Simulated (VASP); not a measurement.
# Mg3V2O8 (Cmce) in VASP: electric field gradients with r2SCAN

Aim: the electric field gradients of Mg3V2O8 with r2SCAN.

Everything below comes from runs of VASP 6.6.1. Logs are shortened: lines on timing, memory, paths and dates and some standing lists are left out, and cuts for length are marked.

## 1. The cell of the first run

It takes space group Cmce (No. 64, orthorhombic). The conventional cell has a = 6.036 Å, b = 11.461 Å, c = 8.293 Å, α = 90.00°, β = 90.00°, γ = 90.00°. Mg (site symmetry 2/m) has 6 O at 2.04 to 2.12 Å within 2.7 Å. Mg (site symmetry 2) has 6 O at 2.02 to 2.15 Å within 2.7 Å. Within 2.3 Å of V (site symmetry m) lie 4 O at 1.71 to 1.80 Å. O (site symmetry 1) has 1 V at 1.71 Å and 2 Mg at 2.09 to 2.12 Å within 2.3 Å. Within 2.4 Å of O (site symmetry m) lie 1 V at 1.80 Å and 3 Mg at 2.04 to 2.15 Å. O (site symmetry m) has 1 V at 1.72 Å and 2 Mg at 2.02 Å within 2.3 Å.

## 2. Electric field gradients, r2SCAN

Contents of POSCAR:

```
Mg3V2O8
1.0
    3.0180179600     -5.7304298600      0.0000000000
    3.0180179600      5.7304298600      0.0000000000
    0.0000000000      0.0000000000      8.2933427500
Mg V O
6 4 16
Direct
    0.5000000000      0.5000000000      0.0000000000
    0.0000000000      0.0000000000      0.5000000000
    0.1138436100      0.3861563900      0.7500000000
    0.3861563900      0.1138436100      0.2500000000
    0.6138436100      0.8861563900      0.7500000000
    0.8861563900      0.6138436100      0.2500000000
    0.1202709100      0.8797290900      0.8802202200
    0.8797290900      0.1202709100      0.1197797800
    0.3797290900      0.6202709100      0.3802202200
    0.6202709100      0.3797290900      0.6197797800
    0.8476914100      0.6122835400      0.5004695700
    0.6122835400      0.8476914100      0.4995304300
    0.6523085900      0.8877164600      0.0004695700
    0.8877164600      0.6523085900      0.9995304300
    0.1523085900      0.3877164600      0.4995304300
    0.3877164600      0.1523085900      0.5004695700
    0.3476914100      0.1122835400      0.9995304300
    0.1122835400      0.3476914100      0.0004695700
    0.9973701600      0.0026298400      0.7459564500
    0.0026298400      0.9973701600      0.2540435500
    0.2484193400      0.7515806600      0.7729115500
    0.7515806600      0.2484193400      0.2270884500
    0.2515806600      0.7484193400      0.2729115500
    0.7484193400      0.2515806600      0.7270884500
    0.4973701600      0.5026298400      0.7540435500
    0.5026298400      0.4973701600      0.2459564500
```

Contents of INCAR.step1:

```
SYSTEM = Mg3V2O8
ALGO     = Normal         ! electronic algorithm
EDIFF    = 1E-4           ! SCF threshold, eV
ENCUT    = 520            ! plane-wave cutoff, eV
GGA      = PE             ! functional
ISMEAR   = -1             ! smearing method
LASPH    = .TRUE.         ! aspherical terms in the spheres
LCHARG   = .FALSE.        ! write CHGCAR
LREAL    = Auto         
LWAVE    = .TRUE.         ! write WAVECAR
NBANDS   = 99             ! bands
NELM     = 100            ! most SCF steps
PREC     = Accurate       ! precision mode
SIGMA    = 0.02           ! smearing width, eV
```

Contents of INCAR.step2:

```
SYSTEM = Mg3V2O8
ALGO     = Normal         ! electronic algorithm
EDIFF    = 1E-8           ! SCF threshold, eV
ENCUT    = 520            ! plane-wave cutoff, eV
ISIF     = 2              ! what is computed and relaxed
ISMEAR   = -1             ! smearing method
ISTART   = 1            
LASPH    = .TRUE.         ! aspherical terms in the spheres
LCHARG   = .FALSE.        ! write CHGCAR
LEFG     = .TRUE.       
LMIXTAU  = .TRUE.       
LREAL    = Auto         
LWAVE    = .FALSE.        ! write WAVECAR
METAGGA  = R2SCAN         ! meta-GGA
NBANDS   = 99             ! bands
NELM     = 100            ! most SCF steps
PREC     = Accurate       ! precision mode
SIGMA    = 0.02           ! smearing width, eV
```

Contents of KPOINTS:

```
k-points
0
G
  4 4 3
  0 0 0
```

Potentials or basis: VASP PAW PBE potentials, release 64 (Mg, V_sv, O).

Run with:

```
> cat potpaw_PBE.64/Mg/POTCAR potpaw_PBE.64/V_sv/POTCAR potpaw_PBE.64/O/POTCAR > POTCAR
> cp INCAR.step1 INCAR
> mpirun -np 1 vasp_std > vasp.out
> cp INCAR.step2 INCAR
> mpirun -np 1 vasp_std > vasp.out
```

OUTCAR:

```text
SYSTEM = Mg3V2O8
   EDIFF = 1E-8
   ENCUT = 520
   ISIF = 2
   ISMEAR = -1
   ISTART = 1
   LASPH = .TRUE.
   LREAL = Auto
   METAGGA = R2SCAN
   NELM = 100
   PREC = Accurate

 ion  position               nearest neighbor table
   1  0.500  0.500  0.000-  25 2.04  26 2.04  17 2.12  18 2.12  13 2.12  14 2.12   5 3.00   6 3.00
                             3 3.00   4 3.00
   2  0.000  0.000  0.500-  19 2.04  20 2.04  15 2.12  16 2.12  11 2.12  12 2.12   5 3.00   6 3.00
                             3 3.00   4 3.00
   3  0.114  0.386  0.750-  21 2.02  24 2.02  15 2.09  18 2.09  19 2.15  25 2.15   1 3.00   2 3.00
                             5 3.02   5 3.02
   4  0.386  0.114  0.250-  22 2.02  23 2.02  16 2.09  17 2.09  20 2.15  26 2.15   1 3.00   2 3.00
                             6 3.02   6 3.02
   5  0.614  0.886  0.750-  21 2.02  24 2.02  12 2.09  13 2.09  19 2.15  25 2.15   1 3.00   2 3.00
                             3 3.02   3 3.02
   6  0.886  0.614  0.250-  22 2.02  23 2.02  11 2.09  14 2.09  20 2.15  26 2.15   1 3.00   2 3.00
                             4 3.02   4 3.02
   7  0.120  0.880  0.880-  14 1.71  17 1.71  21 1.72  19 1.80
   8  0.880  0.120  0.120-  13 1.71  18 1.71  22 1.72  20 1.80
   9  0.380  0.620  0.380-  12 1.71  15 1.71  23 1.72  26 1.80
  10  0.620  0.380  0.620-  11 1.71  16 1.71  24 1.72  25 1.80
  11  0.848  0.612  0.500-  10 1.71   6 2.09   2 2.12
  12  0.612  0.848  0.500-   9 1.71   5 2.09   2 2.12
  13  0.652  0.888  0.000-   8 1.71   5 2.09   1 2.12
  14  0.888  0.652  1.000-   7 1.71   6 2.09   1 2.12
  15  0.152  0.388  0.500-   9 1.71   3 2.09   2 2.12
  16  0.388  0.152  0.500-  10 1.71   4 2.09   2 2.12
  17  0.348  0.112  1.000-   7 1.71   4 2.09   1 2.12
  18  0.112  0.348  0.000-   8 1.71   3 2.09   1 2.12
  19  0.997  0.003  0.746-   7 1.80   2 2.04   5 2.15   3 2.15
  20  0.003  0.997  0.254-   8 1.80   2 2.04   6 2.15   4 2.15
  21  0.248  0.752  0.773-   7 1.72   5 2.02   3 2.02
  22  0.752  0.248  0.227-   8 1.72   6 2.02   4 2.02
  23  0.252  0.748  0.273-   9 1.72   6 2.02   4 2.02
  24  0.748  0.252  0.727-  10 1.72   5 2.02   3 2.02
  25  0.497  0.503  0.754-  10 1.80   1 2.04   5 2.15   3 2.15
  26  0.503  0.497  0.246-   9 1.80   1 2.04   6 2.15   4 2.15

  LATTYP: Found a base centered orthorhombic cell.
 ALAT       =     6.0360359200
 B/A-ratio  =     1.8987394827
 C/A-ratio  =     1.3739717357

  Lattice vectors:

 A1 = (   3.0180179600,  -5.7304298600,   0.0000000000)
 A2 = (   3.0180179600,   5.7304298600,   0.0000000000)
 A3 = (   0.0000000000,   0.0000000000,   8.2933427500)

Analysis of symmetry for initial positions (statically):
=====================================================================
 Subroutine PRICEL returns:
 Original cell was already a primitive cell.

 Routine SETGRP: Setting up the symmetry group for a
 base centered orthorhombic supercell.

 Subroutine GETGRP returns: Found  8 space group operations
 (whereof  4 operations were pure point group operations)
 out of a pool of  8 trial point group operations.

The static configuration has the point symmetry C_2h.
 The point group associated with its full space group is D_2h.

Analysis of symmetry for dynamics (positions and initial velocities):
=====================================================================
 Subroutine PRICEL returns:
 Original cell was already a primitive cell.

 Routine SETGRP: Setting up the symmetry group for a
 base centered orthorhombic supercell.

 Subroutine GETGRP returns: Found  8 space group operations
 (whereof  4 operations were pure point group operations)
 out of a pool of  8 trial point group operations.

The dynamic configuration has the point symmetry C_2h.
 The point group associated with its full space group is D_2h.

 Subroutine INISYM returns: Found  8 space group operations
 (whereof  4 operations are pure point group operations),
 and found     1 'primitive' translations

----------------------------------------------------------------------------------------

                                     Primitive cell

  volume of cell :     286.8591

  direct lattice vectors                    reciprocal lattice vectors
[... 133 lines left out ...]
   TEBEG  =    0.0;   TEEND  =   0.0 temperature during run
   PSTRESS=    0.0 pullay stress
   NELECT =     160.0000    total number of electrons
   NUPDOWN=      -1.0000    fix difference up-down
   EMIN   =  10.00;   EMAX   =-10.00  energy-range for DOS
   EFERMI =   0.00;   METHOD = LEGACY
   ISMEAR =    -1;   SIGMA  =   0.02  broadening in eV -4-tet -1-fermi 0-gaus
   EFERMI_NEDOS =   21; number of points for ismear=-14 and -15
   IALGO  =     38    algorithm
   IMIX   =      4    mixing-type and parameters
     AMIX     =   0.40;   BMIX     =  1.00
     AMIX_MAG =   1.60;   BMIX_MAG =  1.00
  volume/ion in A,a.u.               =      11.03        74.45
  Fermi-wavevector in a.u.,A,eV,Ry     =   1.347593  2.546581 24.708259  1.816006
  Thomas-Fermi vector in A             =   2.475331
   LORBIT       =      0    0 simple, 1 ext, 2 COOP (PROOUT), +10 PAW based schemes
   METAGGA = R2SCAN    functional components
   LHFCALC =     F    Hartree Fock is set to
   AEXX    =    0.0000 exact exchange contribution
   IVDW    =     0    specifies the selected vdW correction
   LEPSILON=     F    determine dielectric tensor
   LRPA    =     F    only Hartree local field effects (RPA)
 non-spin polarized calculation
  energy-cutoff  :      520.00
  volume of cell :      286.86
 maximum number of plane-waves:      7742
   NGX = 25   NGY = 25   NGZ = 31

 number of electron     159.9999998 magnetization

 Free energy of the ion-electron system (eV)
  ---------------------------------------------------
  ext. energy  EPLUGINS =         0.00000000
  ---------------------------------------------------
  free energy    TOTEN  =      -251.29217451 eV

  energy without entropy =     -251.29217451  energy(sigma->0) =     -251.29217451

 E-fermi :   2.1200     XC(G=0): -11.0712

 val. band max:        1.6663240152   @ k =   0.5000   0.5000   0.0000
 cond. band min:       5.2976545409   @ k =   0.5000   0.5000   0.0000
 fundamental gap:      3.6313305257
 Fermi energy:         2.1199754634

 k-point     1 :       0.0000    0.0000    0.0000
  band No.  band energies     occupation
      1     -64.6139      2.00000
      2     -64.6133      2.00000
      3     -64.6127      2.00000
      4     -64.6122      2.00000
      5     -37.4575      2.00000
      6     -37.4550      2.00000
[... 1319 lines left out ...]
     91       6.7500      0.00000
     92       6.8079      0.00000
 [bands above 92 left out]

------------------------ aborting loop because EDIFF is reached ----------------------------------------

  FORCE on cell =-STRESS in cart. coord.  units (eV):
  Direction    XX          YY          ZZ          XY          YZ          ZX
  --------------------------------------------------------------------------------------
  -------------------------------------------------------------------------------------
  Total       -2.2756098     -1.9054698     -1.8503957      0.0000000      0.0000000      0.0000000
  in kB      -12.7098300    -10.6425087    -10.3349066      0.0000000      0.0000000      0.0000000
  external PRESSURE =     -11.2290818 kB  Pullay stress =       0.0000000 kB

 VOLUME and BASIS-vectors are now :
 -----------------------------------------------------------------------------
  energy-cutoff  :      520.00
  volume of cell :      286.86
      direct lattice vectors                 reciprocal lattice vectors
     3.018017960 -5.730429860  0.000000000     0.165671645 -0.087253489  0.000000000
     3.018017960  5.730429860  0.000000000     0.165671645  0.087253489  0.000000000
     0.000000000  0.000000000  8.293342750     0.000000000  0.000000000  0.120578641

 POSITION                                       TOTAL-FORCE (eV/Angst)
 -----------------------------------------------------------------------------------
      3.01802      0.00000      0.00000         0.000000      0.000000     -0.000000
      0.00000      0.00000      4.14667         0.000000      0.000000     -0.000000
      1.50901      1.56047      6.22001         0.000000     -0.042129     -0.000000
      1.50901     -1.56047      2.07334         0.000000      0.042129     -0.000000
      4.52703      1.56047      6.22001         0.000000     -0.042129     -0.000000
      4.52703     -1.56047      2.07334         0.000000      0.042129     -0.000000
[... 18 lines left out ...]
      3.01802      0.03014      6.25354         0.000000     -0.024105     -0.024166
      3.01802     -0.03014      2.03980         0.000000      0.024105      0.024166
 -----------------------------------------------------------------------------------
    total drift:                               -0.000000     -0.000000      0.000000

  FREE ENERGIE OF THE ION-ELECTRON SYSTEM (eV)
  ---------------------------------------------------
  free  energy   TOTEN  =      -251.2921745091 eV

  energy  without entropy=     -251.2921745091  energy(sigma->0) =     -251.29217451

 Electric field gradients (V/A^2)
---------------------------------------------------------------------
 ion       V_xx      V_yy      V_zz      V_xy      V_xz      V_yz
---------------------------------------------------------------------
   1      -0.595    11.438   -10.843    -0.000     0.000     0.006
   2      -0.595    11.438   -10.843     0.000    -0.000    -0.006
   3      -3.385     0.752     2.634     0.000    -1.669    -0.000
   4      -3.385     0.752     2.634    -0.000     1.669     0.000
   5      -3.385     0.752     2.634    -0.000     1.669    -0.000
   6      -3.385     0.752     2.634     0.000    -1.669    -0.000
[... 18 lines left out ...]
  25     -14.861    18.422    -3.561    -0.000     0.000    31.027
  26     -14.861    18.422    -3.561     0.000     0.000    31.027
---------------------------------------------------------------------

 Electric field gradients after diagonalization (V/A^2)
 (convention: |V_zz| > |V_xx| > |V_yy|)
----------------------------------------------------------------------
 ion       V_xx      V_yy      V_zz     asymmetry (V_yy - V_xx)/ V_zz
----------------------------------------------------------------------
   1     -10.843    -0.595    11.438       0.896
   2     -10.843    -0.595    11.438       0.896
   3       3.066     0.752    -3.817       0.606
   4       3.066     0.752    -3.817       0.606
   5       3.066     0.752    -3.817       0.606
   6       3.066     0.752    -3.817       0.606
[... 18 lines left out ...]
  25     -25.486   -14.861    40.347       0.263
  26     -25.486   -14.861    40.347       0.263
----------------------------------------------------------------------

           NMR quadrupolar parameters

 Cq : quadrupolar parameter    Cq=e*Q*V_zz/h
 eta: asymmetry parameters     (V_yy - V_xx)/ V_zz
 Q  : nuclear electric quadrupole moment in mb (millibarn)
----------------------------------------------------------------------
 ion       Cq(MHz)       eta       Q (mb)
----------------------------------------------------------------------
   1       0.028       0.896       1.000
   2       0.028       0.896       1.000
   3      -0.009       0.606       1.000
   4      -0.009       0.606       1.000
   5      -0.009       0.606       1.000
   6      -0.009       0.606       1.000
[... 18 lines left out ...]
  25       0.098       0.263       1.000
  26       0.098       0.263       1.000
----------------------------------------------------------------------
```

Run time: 39 min. Hardware: 1 thread of AMD EPYC 7R13 (Zen 3), shared host; peak memory 0.55 GiB.

What came out:

- Free energy: -251.2922 eV
- Pressure: -1.1 GPa
- Largest force: 0.140 eV/Å
- Band gap on the k mesh: 3.63 eV
- Largest electric field gradient by atom: Mg +11.4, -3.8 (each value once); V +8.1; O +29.4, +40.3, +30.6 (each value once) V/Å²

Forces in eV/Å, atoms in the order of the input:
```
Mg   0.000  0.000  0.000
Mg   0.000  0.000  0.000
Mg   0.000 -0.042  0.000
Mg   0.000  0.042  0.000
Mg   0.000 -0.042  0.000
Mg   0.000  0.042  0.000
V    0.000 -0.067  0.065
V    0.000  0.067 -0.065
V    0.000  0.067  0.065
V    0.000 -0.067 -0.065
O   -0.120  0.029  0.068
O   -0.120 -0.029 -0.068
O    0.120 -0.029  0.068
O    0.120  0.029 -0.068
O    0.120 -0.029 -0.068
O    0.120  0.029  0.068
O   -0.120  0.029 -0.068
O   -0.120 -0.029  0.068
O    0.000 -0.024  0.024
O    0.000  0.024 -0.024
O    0.000  0.104  0.064
O    0.000 -0.104 -0.064
O    0.000 -0.104  0.064
O    0.000  0.104 -0.064
O    0.000 -0.024 -0.024
O    0.000  0.024  0.024
```

Stress tensor (GPa, compression positive):
```
-1.27  0.00  0.00
 0.00 -1.06  0.00
 0.00  0.00 -1.03
```

Electric field gradients, principal values (V/Å²):
| atom | least | middle | greatest (by size) |
| --- | --- | --- | --- |
| 1 Mg | -0.595 | -10.843 | 11.438 |
| 2 Mg | -0.595 | -10.843 | 11.438 |
| 3 Mg | 0.752 | 3.066 | -3.817 |
| 4 Mg | 0.752 | 3.066 | -3.817 |
| 5 Mg | 0.752 | 3.066 | -3.817 |
| 6 Mg | 0.752 | 3.066 | -3.817 |
| 7 V | -0.166 | -7.950 | 8.116 |
| 8 V | -0.166 | -7.950 | 8.116 |
| 9 V | -0.166 | -7.950 | 8.116 |
| 10 V | -0.166 | -7.950 | 8.116 |
| 11 O | -7.269 | -22.148 | 29.416 |
| 12 O | -7.269 | -22.148 | 29.416 |
| 13 O | -7.269 | -22.148 | 29.416 |
| 14 O | -7.269 | -22.148 | 29.416 |
| 15 O | -7.269 | -22.148 | 29.416 |
| 16 O | -7.269 | -22.148 | 29.416 |
| 17 O | -7.269 | -22.148 | 29.416 |
| 18 O | -7.269 | -22.148 | 29.416 |
| 19 O | -14.861 | -25.486 | 40.347 |
| 20 O | -14.861 | -25.486 | 40.347 |
| 21 O | -10.502 | -20.121 | 30.623 |
| 22 O | -10.502 | -20.121 | 30.623 |
| 23 O | -10.502 | -20.121 | 30.623 |
| 24 O | -10.502 | -20.121 | 30.623 |
| 25 O | -14.861 | -25.486 | 40.347 |
| 26 O | -14.861 | -25.486 | 40.347 |

Caveat: without QUAD_EFG the Cq values of the log hold for a quadrupole moment of 1 mb, not for the nuclei; the PAW data sets were made with another functional, which shifts forces and pressure a little. A k mesh can miss the band edges.
